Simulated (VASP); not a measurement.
**From VASP inputs to the unnamed code: Cs3Bi (strained database structure)**

INCAR

```
LREAL = .FALSE.
PREC = Accurate
SIGMA = 0.02
ENCUT = 520
LWAVE = .FALSE.
NBANDS = 29
NELM = 120
ISMEAR = -1
LCHARG = .FALSE.
GGA = PE
ISIF = 2
IBRION = -1
EDIFF = 1E-7
NSW = 0
LASPH = .TRUE.
```

KPOINTS

```
KPOINTS created by Atomic Simulation Environment
0
Gamma
6 6 6
0 0 0
```

KPOINTS_OPT

```
special points
7
Reciprocal
0.0000000000 0.0000000000 0.0000000000 1
0.5000000000 0.0000000000 0.5000000000 1
0.6250000000 0.2500000000 0.6250000000 1
0.3750000000 0.3750000000 0.7500000000 1
0.5000000000 0.5000000000 0.5000000000 1
0.5000000000 0.2500000000 0.7500000000 1
0.0000000000 0.5000000000 0.5000000000 1
```

POSCAR

```
Cs Bi
 1.0000000000000000
     0.0000000000000000    4.7207398832000003    4.6804876889999996
     4.7207398832000003    0.0000000000000000    4.6804876889999996
     4.7207398832000003    4.7207398832000003    0.0000000000000000
 Cs  Bi
   3   1
Cartesian
  2.3603699416000001  2.3603699416000001  2.3402438444999998
  7.0811098248000004  7.0811098248000004  7.0207315335000002
  4.7207398832000003  4.7207398832000003  4.6804876889999996
  0.0000000000000000  0.0000000000000000  0.0000000000000000
```

VASP ran with the recommended PBE PAW datasets (42 valence electrons in the cell).

Task: Write an unnamed-code input for this cell and level of theory.

Result: 

```yaml
crystal:
  lattice:
    - [0.0, 4.7207398832, 4.680487689]
    - [4.7207398832, 0.0, 4.680487689]
    - [4.7207398832, 4.7207398832, 0.0]
  atoms:
    - { symbol: Cs, position: [0.25, 0.25, 0.25] }
    - { symbol: Cs, position: [0.75, 0.75, 0.75] }
    - { symbol: Cs, position: [0.5, 0.5, 0.5] }
    - { symbol: Bi, position: [0.0, 0.0, 0.0] }
kpoints:
  mp_grid: { grid: [6, 6, 6] }
  band_path:
    path:
      - [0.0, 0.0, 0.0]
      - [0.5, 0.0, 0.5]
      - [0.625, 0.25, 0.625]
      - [0.375, 0.375, 0.75]
      - [0.5, 0.5, 0.5]
      - [0.5, 0.25, 0.75]
      - [0.0, 0.5, 0.5]
    npoints: 1
hamiltonian:
  xc: pbe
scf:
  occupations: { method: fermi_dirac, width: 0.02 }
  n_extra_bands: 5
output:
  forces: true
  stress: true
  eigenvalues: true
  write_density: true
  write_potential: true
  elf: true
  volumetric_format: npy
```

Other inputs would serve too.

```
                              VASP  unnamed
gap between bands v and c  0.27 eV  0.28 eV
         least direct gap  0.64 eV  0.64 eV
                 pressure  0.3 GPa  0.3 GPa
```

Datasets and cutoffs are each program's own. VASP's cell holds 42 valence electrons and the unnamed code's 42. The unnamed code's stress includes a Pulay correction; VASP's doesn't.

Timing: the PBE single point behind this (4 atoms in its input) took 4.1 min of wall time on one MPI rank of Intel Xeon Platinum 8488C. Launch command: `mpirun -np 1 vasp_std`. The host was shared with other jobs.
